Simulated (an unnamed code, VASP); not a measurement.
**K3Cd16 (P4/nnc) in two plane-wave programs**

Wanted: the spread between two codes on one cell, functional and k mesh. Of the first pair: The structure shown is the start of the unnamed-code relaxation below; VASP solves that cell, so the two are compared at the walk's first step.

Calculated with the unnamed code; plane waves, with VASP 6.6.1 beside it; PBEsol.

### 1. Starting point

Symmetry: P4/nnc, No. 126, tetragonal system. The conventional cell has a = 9.132 Å, b = 9.132 Å, c = 11.667 Å, α = 90.00°, β = 90.00°, γ = 90.00°. Nearest to K lie 8 Cd at 3.60 Å and 2 K at 3.91 Å. K has 12 Cd at 3.60 to 3.80 Å and 2 K at 3.85 to 3.91 Å nearest. Cd has 9 Cd at 2.92 to 3.81 Å and 2 K at 3.60 to 3.80 Å nearest. Nearest to Cd lie 8 Cd at 2.92 to 3.11 Å and 2 K at 3.60 to 3.65 Å. Farther neighbours are not listed.

### 2. The unnamed code: relaxation, PBEsol

The unnamed code runs on its PAW soft_1 files.

The two programs are compared at the cell with which this relaxation starts, whose forces are those of its first step.

Contents of input.yaml:

```yaml
crystal:
  lattice:
    - [9.1321815, 0.0, 0.0]
    - [0.0, 9.1321815, 0.0]
    - [0.0, 0.0, 11.6666882]
  atoms:
    - { symbol: K, position: [0.5, 0.5, 0.5] }
    - { symbol: K, position: [0.0, 0.0, 0.0] }
    - { symbol: K, position: [0.5, 0.5, 0.16498246] }
    - { symbol: K, position: [0.5, 0.5, 0.83501754] }
    - { symbol: K, position: [0.0, 0.0, 0.33501754] }
    - { symbol: K, position: [0.0, 0.0, 0.66498246] }
    - { symbol: Cd, position: [0.15545069, 0.36088688, 0.68756577] }
    - { symbol: Cd, position: [0.84454931, 0.63911312, 0.68756577] }
    - { symbol: Cd, position: [0.84454931, 0.36088688, 0.31243423] }
    - { symbol: Cd, position: [0.15545069, 0.63911312, 0.31243423] }
    - { symbol: Cd, position: [0.34454931, 0.13911312, 0.81243423] }
    - { symbol: Cd, position: [0.65545069, 0.86088688, 0.81243423] }
    - { symbol: Cd, position: [0.65545069, 0.13911312, 0.18756577] }
    - { symbol: Cd, position: [0.34454931, 0.86088688, 0.18756577] }
    - { symbol: Cd, position: [0.36088688, 0.15545069, 0.31243423] }
    - { symbol: Cd, position: [0.63911312, 0.84454931, 0.31243423] }
    - { symbol: Cd, position: [0.36088688, 0.84454931, 0.68756577] }
    - { symbol: Cd, position: [0.63911312, 0.15545069, 0.68756577] }
    - { symbol: Cd, position: [0.13911312, 0.34454931, 0.18756577] }
    - { symbol: Cd, position: [0.86088688, 0.65545069, 0.18756577] }
    - { symbol: Cd, position: [0.13911312, 0.65545069, 0.81243423] }
    - { symbol: Cd, position: [0.86088688, 0.34454931, 0.81243423] }
    - { symbol: Cd, position: [0.65024032, 0.85624566, 0.56237302] }
    - { symbol: Cd, position: [0.34975968, 0.14375434, 0.56237302] }
    - { symbol: Cd, position: [0.34975968, 0.85624566, 0.43762698] }
    - { symbol: Cd, position: [0.65024032, 0.14375434, 0.43762698] }
    - { symbol: Cd, position: [0.84975968, 0.64375434, 0.93762698] }
    - { symbol: Cd, position: [0.15024032, 0.35624566, 0.93762698] }
    - { symbol: Cd, position: [0.15024032, 0.64375434, 0.06237302] }
    - { symbol: Cd, position: [0.84975968, 0.35624566, 0.06237302] }
    - { symbol: Cd, position: [0.85624566, 0.65024032, 0.43762698] }
    - { symbol: Cd, position: [0.14375434, 0.34975968, 0.43762698] }
    - { symbol: Cd, position: [0.85624566, 0.34975968, 0.56237302] }
    - { symbol: Cd, position: [0.14375434, 0.65024032, 0.56237302] }
    - { symbol: Cd, position: [0.64375434, 0.84975968, 0.06237302] }
    - { symbol: Cd, position: [0.35624566, 0.15024032, 0.06237302] }
    - { symbol: Cd, position: [0.64375434, 0.15024032, 0.93762698] }
    - { symbol: Cd, position: [0.35624566, 0.84975968, 0.93762698] }
basis:
  ecutwfc: 420
  xc_grid: 2
hamiltonian:
  xc: pbesol
  pseudopotentials: { kind: paw, paw: { folder: soft_1 }, xc_functional: pbe }
kpoints:
  mp_grid: { grid: [5, 5, 4] }
scf:
  occupations: { method: fermi_dirac, width: 0.05 }
  max_iter: 150
output:
  forces: true
  stress: true
relax:
  f_tol: 0.01
  max_steps: 60
  cell: {}
checkpoint:
  write: "../pbesol.run"
  compress: false
  write_wavefunctions: false
  write_every: 100000
```

Launch:

```bash
dft run input.yaml --threads 4 --pin off --max-ram 7536MiB --backend cpu --events-out ev --progress --plain --runs-dir out
```

Numbers of over 12 decimals in the logs are rounded to 6 here.

Output:

```text
Engine: dft, aarch64-unknown-linux-gnu
Pseudopotentials: kind: paw
Pseudopotential: K, paw, valence charge 9, recommended cutoff 420 eV (normal), soft_1/K.paw
Pseudopotential: Cd, paw, valence charge 20, recommended cutoff 420 eV (normal), soft_1/Cd.paw
Functional definition: PBEsol
  exchange = pbesol_x
  correlation = pbesol_c
Crystal: 38 atoms, lattice volume = 972.964 Å³
Basis set: ecut = 420 eV, 18979 PW (Γ), exchange–correlation on 128×128×160 points (8 copies of the dense FFT grid, shifted against one another)
Bands: 417, of which v1, the nominal top of the filled ones, is band 347 counted from 1 (346 counted from 0)
Symmetry: 16 space group operations
Space group: P4/nnc (ITA 126), of the structure as read, at distance tolerance 9.9e-5 Å
k-points: 18 of 100
Non-local potential: K, projectors of the file, l = 0: 3, l = 1: 2, l = 2: 2
Non-local potential: Cd, projectors of the file, l = 0: 3, l = 1: 2, l = 2: 2, l = 3: 1
PAW form: soft (Blöchl's): semilocal exchange-correlation on the pseudo side does not see the compensation charge
PAW frozen core: K, regenerated for the run's functional, and the local potential with it (the file was generated under x = pbe(κ = 0.804, μ = 0.219515), c = pbe(β = 0.066725))
PAW frozen core: Cd, regenerated for the run's functional, and the local potential with it (the file was generated under x = pbe(κ = 0.804, μ = 0.219515), c = pbe(β = 0.066725))
PAW one-centre angular grid: K, 110 points (default); XC on 64 Gauss nodes
PAW one-centre angular grid: Cd, 590 points (default); XC on 64 Gauss nodes
Initial density: superposition of atomic densities (chi_scale 0.1, normalization cell, long waves kept (reshape's long-wave potential 0.02 eV rms))
Initial wavefunctions: pseudopotential atomic-orbital guess
Functional: x = pbesol(κ = 0.804, μ = 0.123457), c = pbesol(β = 0.046)
SCF iter   1: F=—  HF=-271002.758820 eV  |F-HF|=—  |Δ(HF+E_count)|=         —  Δρ=4.26e-2  dr2=3.57e1  ethr=3.10e-3  ⟨swp⟩=5.8  Hψ=25626  notcnv=0  defer=214
preconditioner: auto → LDOS  [metal: Δε(μ)=0.019 eV  Ē_g=11.165 eV  σ=0.050 eV  W_gap=0.10  n_scr=284 (ndim 8)  ℏωp=24.6 eV  f_vac=0.083  D(μ)=12.45/eV (n_scr^D=56)  β→1.0]
SCF iter   2: F=—  HF=-270999.833185 eV  |F-HF|=—  |Δ(HF+E_count)|=    2.93e0  Δρ=5.29e-2  dr2=2.20e1  ethr=3.10e-3  ⟨swp⟩=3.2  Hψ=16653  notcnv=0  defer=977
SCF iter   3: F=—  HF=-270991.987998 eV  |F-HF|=—  |Δ(HF+E_count)|=    7.85e0  Δρ=7.93e-3  dr2=5.53e-1  ethr=3.10e-3  ⟨swp⟩=2.8  Hψ=15219  notcnv=0  defer=983
SCF iter   4: F=—  HF=-270991.794972 eV  |F-HF|=—  |Δ(HF+E_count)|=   1.93e-1  Δρ=1.17e-3  dr2=1.29e-2  ethr=7.97e-5  ⟨swp⟩=2.0  Hψ=12411  notcnv=0  defer=999
SCF iter   5: F=—  HF=-270991.799748 eV  |F-HF|=—  |Δ(HF+E_count)|=   4.78e-3  Δρ=4.81e-4  dr2=3.87e-3  ethr=1.86e-6  ⟨swp⟩=2.2  Hψ=10494  notcnv=0  defer=999
SCF iter   6: F=—  HF=-270991.799232 eV  |F-HF|=—  |Δ(HF+E_count)|=   5.16e-4  Δρ=1.24e-4  dr2=1.91e-4  ethr=5.58e-7  ⟨swp⟩=2.0  Hψ=10033  notcnv=0  defer=999
SCF iter   7: F=—  HF=-270991.799231 eV  |F-HF|=—  |Δ(HF+E_count)|=   4.03e-7  Δρ=2.66e-5  dr2=7.74e-6  ethr=2.76e-8  ⟨swp⟩=2.0  Hψ=10349  notcnv=0  defer=999
SCF iter   8: F=—  HF=-270991.800964 eV  |F-HF|=—  |Δ(HF+E_count)|=   1.73e-3  Δρ=6.55e-6  dr2=5.46e-7  ethr=1.11e-9  ⟨swp⟩=2.0  Hψ=10529  notcnv=0  defer=999
SCF iter   9: F=-270991.800964 eV  HF=-270991.800964 eV  |F-HF|=2.49e-8  |Δ(HF+E_count)|=   7.71e-8  Δρ=2.25e-6  dr2=4.73e-8  ethr=1.44e-11  ⟨swp⟩=4.0  Hψ=20898  notcnv=0
SCF 1 converged in 9 iterations: F = -270991.800964 eV  dr2 = 4.73e-8
  greatest PAW one-centre occupation: 1.000 electrons in one spin orbital (limit 2), on the Cd atom at site 37 (counted from 0), in its partial waves of l = 0
relax step   1: F+E_penalty+E_count = -270991.80096390 eV  Δ(F+E_penalty+E_count) = +0.000e0 eV  max|allowed force component| = 1.699e-2 eV/Å  Δτ_max = 0.0000 Å  P = -1.492 GPa  Ω = 972.964 Å³  (9 SCF iters, dr2 threshold 1.00e-7 eV, accepted)
[...]
relax step   4: F+E_penalty+E_count = -270992.02914539 eV  Δ(F+E_penalty+E_count) = -6.913e-4 eV  max|allowed force component| = 2.850e-3 eV/Å  Δτ_max = 0.0019 Å  P = -0.007 GPa  Ω = 941.323 Å³  energy of the carried Pulay correction = +3.263e-3 eV  (5 SCF iters, dr2 threshold 5.16e-8 eV, accepted)
[...]
relax step   5: F+E_penalty+E_count = -270992.02561176 eV  Δ(F+E_penalty+E_count) = +3.534e-3 eV  max|allowed force component| = 2.849e-3 eV/Å  Δτ_max = 0.0000 Å  P = -0.006 GPa  Ω = 941.323 Å³  stress off target by 6.74e-3 GPa  SCF on the basis re-selected at this cell (its energy is not comparable with the rows above)  (5 SCF iters)
basis re-selected at this cell: Δ(F+E_penalty+E_count) = +3.534e-3 eV, ΔP = +0.001 GPa vs the last step (what re-selecting the basis moved, of the pressure what is left beyond the Pulay correction that the steps carried, after the strain that the cell walked since its last selection, with what the two solves' SCF thresholds leave and, on support functions, any second-order correction that the steps lacked; it is no m [...]
SCF converged after 5 iterations
Free energy (F): -270992.025612 eV
Harris-Foulkes:  -270992.025612 eV  (|F-HF|=5.82e-11)
Internal energy: -270991.931247 eV  (E = F + TS)
E sigma→0 (E₀):  -270991.978429 eV
Entropy (-TS):   -0.094365 eV (-2.483 meV/atom)
Fermi energy:    11.488479 eV
--- Per-component energies (eV) ---
  E_band       = -14780.576355
  E_kinetic    = 15636.137406
  E_local      = -123319.330757  (includes V_loc(G=0)·N_el)
  E_nonlocal   = 3952.140127
  E_hartree    = 57060.348037
  E_xc         = -5803.521624
  E_vxc        = -7280.864858  (∫ρ·V_xc dr)
  E_paw        = -133456.669366  (= ΣΔE_a)
  E_vpaw       = -17889.360655  (= ΣTr[D̂ρ^β])
  E_aug_tail   = 0.010211  (compensation charges beyond the density's cutoff)
  E_ewald      = -85072.635339
  E_core_change = 11.590059  (= ΣΔE_core)
  E_smearing   = -0.094365  (= −TS)
  E_closure    = -0.000000  (closes the sum)
  Σ components = -270992.025612   (vs F -270992.025612, Δ=0.00e0)
--- Forces (eV/Å), atoms counted from 1 ---
  atom   1  K      0.00000000     0.00000000     0.00000000
  atom   2  K      0.00000000     0.00000000    -0.00000000
  atom   3  K      0.00000000     0.00000000     0.00284906
  atom   4  K      0.00000000    -0.00000000    -0.00284906
  atom   5  K      0.00000000    -0.00000000    -0.00284906
  atom   6  K      0.00000000     0.00000000     0.00284906
  atom   7  Cd     0.00103097     0.00035131    -0.00037689
  atom   8  Cd    -0.00103097    -0.00035131    -0.00037689
  atom   9  Cd    -0.00103097     0.00035131     0.00037689
  atom  10  Cd     0.00103097    -0.00035131     0.00037689
  atom  11  Cd    -0.00103097    -0.00035131     0.00037689
  atom  12  Cd     0.00103097     0.00035131     0.00037689
  atom  13  Cd     0.00103097    -0.00035131    -0.00037689
  atom  14  Cd    -0.00103097     0.00035131    -0.00037689
  atom  15  Cd     0.00035131     0.00103097     0.00037689
  atom  16  Cd    -0.00035131    -0.00103097     0.00037689
  atom  17  Cd     0.00035131    -0.00103097    -0.00037689
  atom  18  Cd    -0.00035131     0.00103097    -0.00037689
  atom  19  Cd    -0.00035131    -0.00103097    -0.00037689
  atom  20  Cd     0.00035131     0.00103097    -0.00037689
  atom  21  Cd    -0.00035131     0.00103097     0.00037689
  atom  22  Cd     0.00035131    -0.00103097     0.00037689
  atom  23  Cd     0.00112903    -0.00014756    -0.00000619
  atom  24  Cd    -0.00112903     0.00014756    -0.00000619
[...]
atom  31  Cd    -0.00014756     0.00112903     0.00000619
  atom  32  Cd     0.00014756    -0.00112903     0.00000619
  atom  33  Cd    -0.00014756    -0.00112903    -0.00000619
  atom  34  Cd     0.00014756     0.00112903    -0.00000619
  atom  35  Cd     0.00014756    -0.00112903    -0.00000619
  atom  36  Cd    -0.00014756     0.00112903    -0.00000619
  atom  37  Cd     0.00014756     0.00112903     0.00000619
  atom  38  Cd    -0.00014756    -0.00112903     0.00000619
  max |Σ_I F_I| component: 3.64e-17 eV/Å
--- Stress (GPa, compression-positive) ---
       -0.005776       0.000000       0.000000
        0.000000      -0.005776       0.000000
        0.000000       0.000000      -0.006742
  P = ⅓ Tr σ = -0.0061 GPa (-0.061 kbar)
--- Relaxed structure (4 steps of the walk, 4 accepted, 1 SCFs on fresh bases) ---
  F+E_penalty+E_count = -270992.02561176 eV   max|allowed force component| = 2.849e-3 eV/Å   (the final SCF, on the basis selected at the relaxed cell)
  cell:  # Å, volume = 941.3234 Å³
    - [9.079920, 0, 0.0]
    - [0, 9.079920, 0.0]
    - [0.0, 0.0, 11.417599]
  atoms:
    - { symbol: K, position: [0.5, 0.5, 0.5] }
    - { symbol: K, position: [0, 0, 0] }
    - { symbol: K, position: [0.5, 0.5, 0.166139] }
    - { symbol: K, position: [0.5, 0.5, 0.833861] }
    - { symbol: K, position: [0, 0, 0.333861] }
    - { symbol: K, position: [0, 0, 0.666139] }
    - { symbol: Cd, position: [0.155536, 0.360681, 0.687458] }
    - { symbol: Cd, position: [0.844464, 0.639319, 0.687458] }
    - { symbol: Cd, position: [0.844464, 0.360681, 0.312542] }
    - { symbol: Cd, position: [0.155536, 0.639319, 0.312542] }
    - { symbol: Cd, position: [0.344464, 0.139319, 0.812542] }
    - { symbol: Cd, position: [0.655536, 0.860681, 0.812542] }
    - { symbol: Cd, position: [0.655536, 0.139319, 0.187458] }
    - { symbol: Cd, position: [0.344464, 0.860681, 0.187458] }
    - { symbol: Cd, position: [0.360681, 0.155536, 0.312542] }
    - { symbol: Cd, position: [0.639319, 0.844464, 0.312542] }
    - { symbol: Cd, position: [0.360681, 0.844464, 0.687458] }
    - { symbol: Cd, position: [0.639319, 0.155536, 0.687458] }
    - { symbol: Cd, position: [0.139319, 0.344464, 0.187458] }
    - { symbol: Cd, position: [0.860681, 0.655536, 0.187458] }
    - { symbol: Cd, position: [0.139319, 0.655536, 0.812542] }
    - { symbol: Cd, position: [0.860681, 0.344464, 0.812542] }
    - { symbol: Cd, position: [0.650539, 0.855995, 0.562420] }
    - { symbol: Cd, position: [0.349461, 0.144005, 0.562420] }
    - { symbol: Cd, position: [0.349461, 0.855995, 0.437580] }
    - { symbol: Cd, position: [0.650539, 0.144005, 0.437580] }
    - { symbol: Cd, position: [0.849461, 0.644005, 0.937580] }
    - { symbol: Cd, position: [0.150539, 0.355995, 0.937580] }
    - { symbol: Cd, position: [0.150539, 0.644005, 0.062420] }
    - { symbol: Cd, position: [0.849461, 0.355995, 0.062420] }
    - { symbol: Cd, position: [0.855995, 0.650539, 0.437580] }
    - { symbol: Cd, position: [0.144005, 0.349461, 0.437580] }
    - { symbol: Cd, position: [0.855995, 0.349461, 0.562420] }
    - { symbol: Cd, position: [0.144005, 0.650539, 0.562420] }
    - { symbol: Cd, position: [0.644005, 0.849461, 0.062420] }
    - { symbol: Cd, position: [0.355995, 0.150539, 0.062420] }
    - { symbol: Cd, position: [0.644005, 0.150539, 0.937580] }
    - { symbol: Cd, position: [0.355995, 0.849461, 0.937580] }
```

The job ended after 20 min (4 threads of Arm Neoverse V2, shared host; peak memory 6 GiB).

The column dr2 measures how far the density is from self-consistency, as an energy; F and HF (Harris–Foulkes) agree once it is small.

### 3. VASP: single point, PBEsol, start cell, pair 1

The same cell, functional, mesh and smearing now go to VASP, with its own data sets.

Lines of VASP's logs that name or quote its potential files are left out.

Contents of INCAR:

```
SYSTEM = K3Cd16
PREC = Accurate
ENCUT = 400
EDIFF = 1E-06
NELM = 120
ISMEAR = -1
SIGMA = 0.05
LREAL = Auto
ALGO = Normal
GGA = PS
NBANDS = 256
LORBIT = 11
LWAVE = .FALSE.
LCHARG = .FALSE.
ISIF = 2
LASPH = .TRUE.
GGA_COMPAT = .FALSE.
KPAR = 4
```

Contents of POSCAR:

```
K3Cd16
1.0
    9.1321810000      0.0000000000      0.0000000000
    0.0000000000      9.1321810000      0.0000000000
    0.0000000000      0.0000000000     11.6666880000
K Cd
6 32
Direct
    0.5000000548      0.5000000548      0.5000000000
    0.0000000548      0.0000000548      0.0000000000
    0.5000000548      0.5000000548      0.1649824697
    0.5000000548      0.5000000548      0.8350175303
    0.0000000548      0.0000000548      0.3350175303
    0.0000000548      0.0000000548      0.6649824697
    0.1554507352      0.3608869284      0.6875657427
    0.8445493744      0.6391131813      0.6875657427
    0.8445493744      0.3608869284      0.3124342573
    0.1554507352      0.6391131813      0.3124342573
    0.3445493744      0.1391131813      0.8124342573
    0.6554507352      0.8608869284      0.8124342573
    0.6554507352      0.1391131813      0.1875657427
    0.3445493744      0.8608869284      0.1875657427
    0.3608869284      0.1554507352      0.3124342573
    0.6391131813      0.8445493744      0.3124342573
    0.3608869284      0.8445493744      0.6875657427
    0.6391131813      0.1554507352      0.6875657427
    0.1391131813      0.3445493744      0.1875657427
    0.8608869284      0.6554507352      0.1875657427
    0.1391131813      0.6554507352      0.8124342573
    0.8608869284      0.3445493744      0.8124342573
    0.6502403698      0.8562457315      0.5623730146
    0.3497597398      0.1437543781      0.5623730146
    0.3497597398      0.8562457315      0.4376269854
    0.6502403698      0.1437543781      0.4376269854
    0.8497597398      0.6437543781      0.9376269854
    0.1502403698      0.3562457315      0.9376269854
    0.1502403698      0.6437543781      0.0623730145
    0.8497597398      0.3562457315      0.0623730145
    0.8562457315      0.6502403698      0.4376269854
    0.1437543781      0.3497597398      0.4376269854
    0.8562457315      0.3497597398      0.5623730146
    0.1437543781      0.6502403698      0.5623730146
    0.6437543781      0.8497597398      0.0623730145
    0.3562457315      0.1502403698      0.0623730145
    0.6437543781      0.1502403698      0.9376269854
    0.3562457315      0.8497597398      0.9376269854
```

Contents of KPOINTS:

```
Automatic mesh
0
Gamma
5 5 4
0 0 0
```

The projector-augmented-wave data sets are K_sv and Cd (PBE family, release 64).

Launch:

```bash
mpirun -np 4 vasp_std
```

Output:

```text
[banner, memory and clock lines left out]
running    4 mpi-ranks, on    1 nodes
[...]
|                                                                             |
|               ----> ADVICE to this user running VASP <----                  |
|                                                                             |
|     You enforced a specific xc type in the INCAR file but a different       |
|     [... a line on the potential file left out ...]
|     I HOPE YOU KNOW WHAT YOU ARE DOING!                                     |
|                                                                             |

 LDA part: xc-table for (Slater+PW92), standard interpolation
 POSCAR, INCAR and KPOINTS ok, starting setup
[...]
entering main loop
       N       E                     dE             d eps       ncg     rms          rms(c)
DAV:   1     0.323434268113E+04    0.32343E+04   -0.19503E+05  9216   0.137E+03
DAV:   2     0.113795199927E+03   -0.31205E+04   -0.30419E+04  9392   0.423E+02
DAV:   3    -0.479553236706E+02   -0.16175E+03   -0.15988E+03 10336   0.993E+01
DAV:   4    -0.519179087321E+02   -0.39626E+01   -0.39242E+01 12328   0.981E+00
[...]
DAV:  11    -0.488054462119E+02   -0.13920E-04   -0.82157E-05 12096   0.172E-02    0.150E-02
DAV:  12    -0.488054528783E+02   -0.66664E-05   -0.11111E-05  6888   0.567E-03    0.490E-03
DAV:  13    -0.488054531192E+02   -0.24091E-06   -0.15755E-06  7008   0.279E-03
   1 F= -.48805453E+02 E0= -.48762279E+02  d E =-.863473E-01
```

From OUTCAR (step 3):

```text
  Total       -7.4830440     -7.4830440    -19.5612272      0.0000000      0.0000000      0.0000000
  in kB      -12.3223142    -12.3223142    -32.2114352      0.0000000      0.0000000      0.0000000
  external PRESSURE =     -18.9520212 kB  Pullay stress =       0.0000000 kB

 POSITION                                       TOTAL-FORCE (eV/Angst)
 -----------------------------------------------------------------------------------
      4.56609      4.56609      5.83334        -0.000000      0.000000      0.000000
      0.00000      0.00000      0.00000        -0.000000      0.000000      0.000000
      4.56609      4.56609      1.92480        -0.000000      0.000000      0.017731
      4.56609      4.56609      9.74189        -0.000000      0.000000     -0.017731
      0.00000      0.00000      3.90855        -0.000000      0.000000     -0.017731
      0.00000      0.00000      7.75814        -0.000000      0.000000      0.017731
      1.41960      3.29568      8.02161         0.007269     -0.004369     -0.003763
      7.71258      5.83650      8.02161        -0.007269      0.004369     -0.003763
      7.71258      3.29568      3.64507        -0.007269     -0.004369      0.003763
      1.41960      5.83650      3.64507         0.007269      0.004369      0.003763
      3.14649      1.27041      9.47842        -0.007269      0.004369      0.003763
      5.98569      7.86178      9.47842         0.007269     -0.004369      0.003763
      5.98569      1.27041      2.18827         0.007269      0.004369     -0.003763
      3.14649      7.86178      2.18827        -0.007269     -0.004369     -0.003763
[...]
-----------------------------------------------------------------------------------
    total drift:                               -0.003770     -0.003770      0.000001

  FREE ENERGIE OF THE ION-ELECTRON SYSTEM (eV)
  ---------------------------------------------------
  free  energy   TOTEN  =       -48.8054531192 eV

  energy  without entropy=      -48.7191058253  energy(sigma->0) =      -48.76227947

[... 3 further parts left out ...]
[key lines of the parts left out:]
E-fermi :   1.8583
```

The run ends at a pressure of -1.90 GPa, with forces up to 0.018 eV/Å.

### 4. Side by side

Known differences besides the potentials themselves: the data sets hold 694 valence electrons in the unnamed code (on its PAW soft_1 files) and 438 in VASP; the cutoff is 420 eV in the unnamed code and 400 eV in VASP (PREC = Accurate, projectors in real space); the unnamed code makes its cores anew for this functional, VASP keeps those of its PBE data sets. Total energies have different zeros and are not compared.

The largest component of a force difference here is 5 meV/Å.

(Part 1 of 2 ends here.)

[Lines on the potential files, build, host, timing and source positions are cut from VASP's logs without a mark.]

[Logs are printed without paths, hosts, clocks, repeated set-up lines and the standing remarks that a program may print on its own settings, such as how far it seeks lower states.]

[Hosts, paths, dates, database ids (printed as entryN), source tags and the programs' standing remarks are cut or masked in the printed files.]

[VASP runs that did not converge can be left out without a line of their own.]
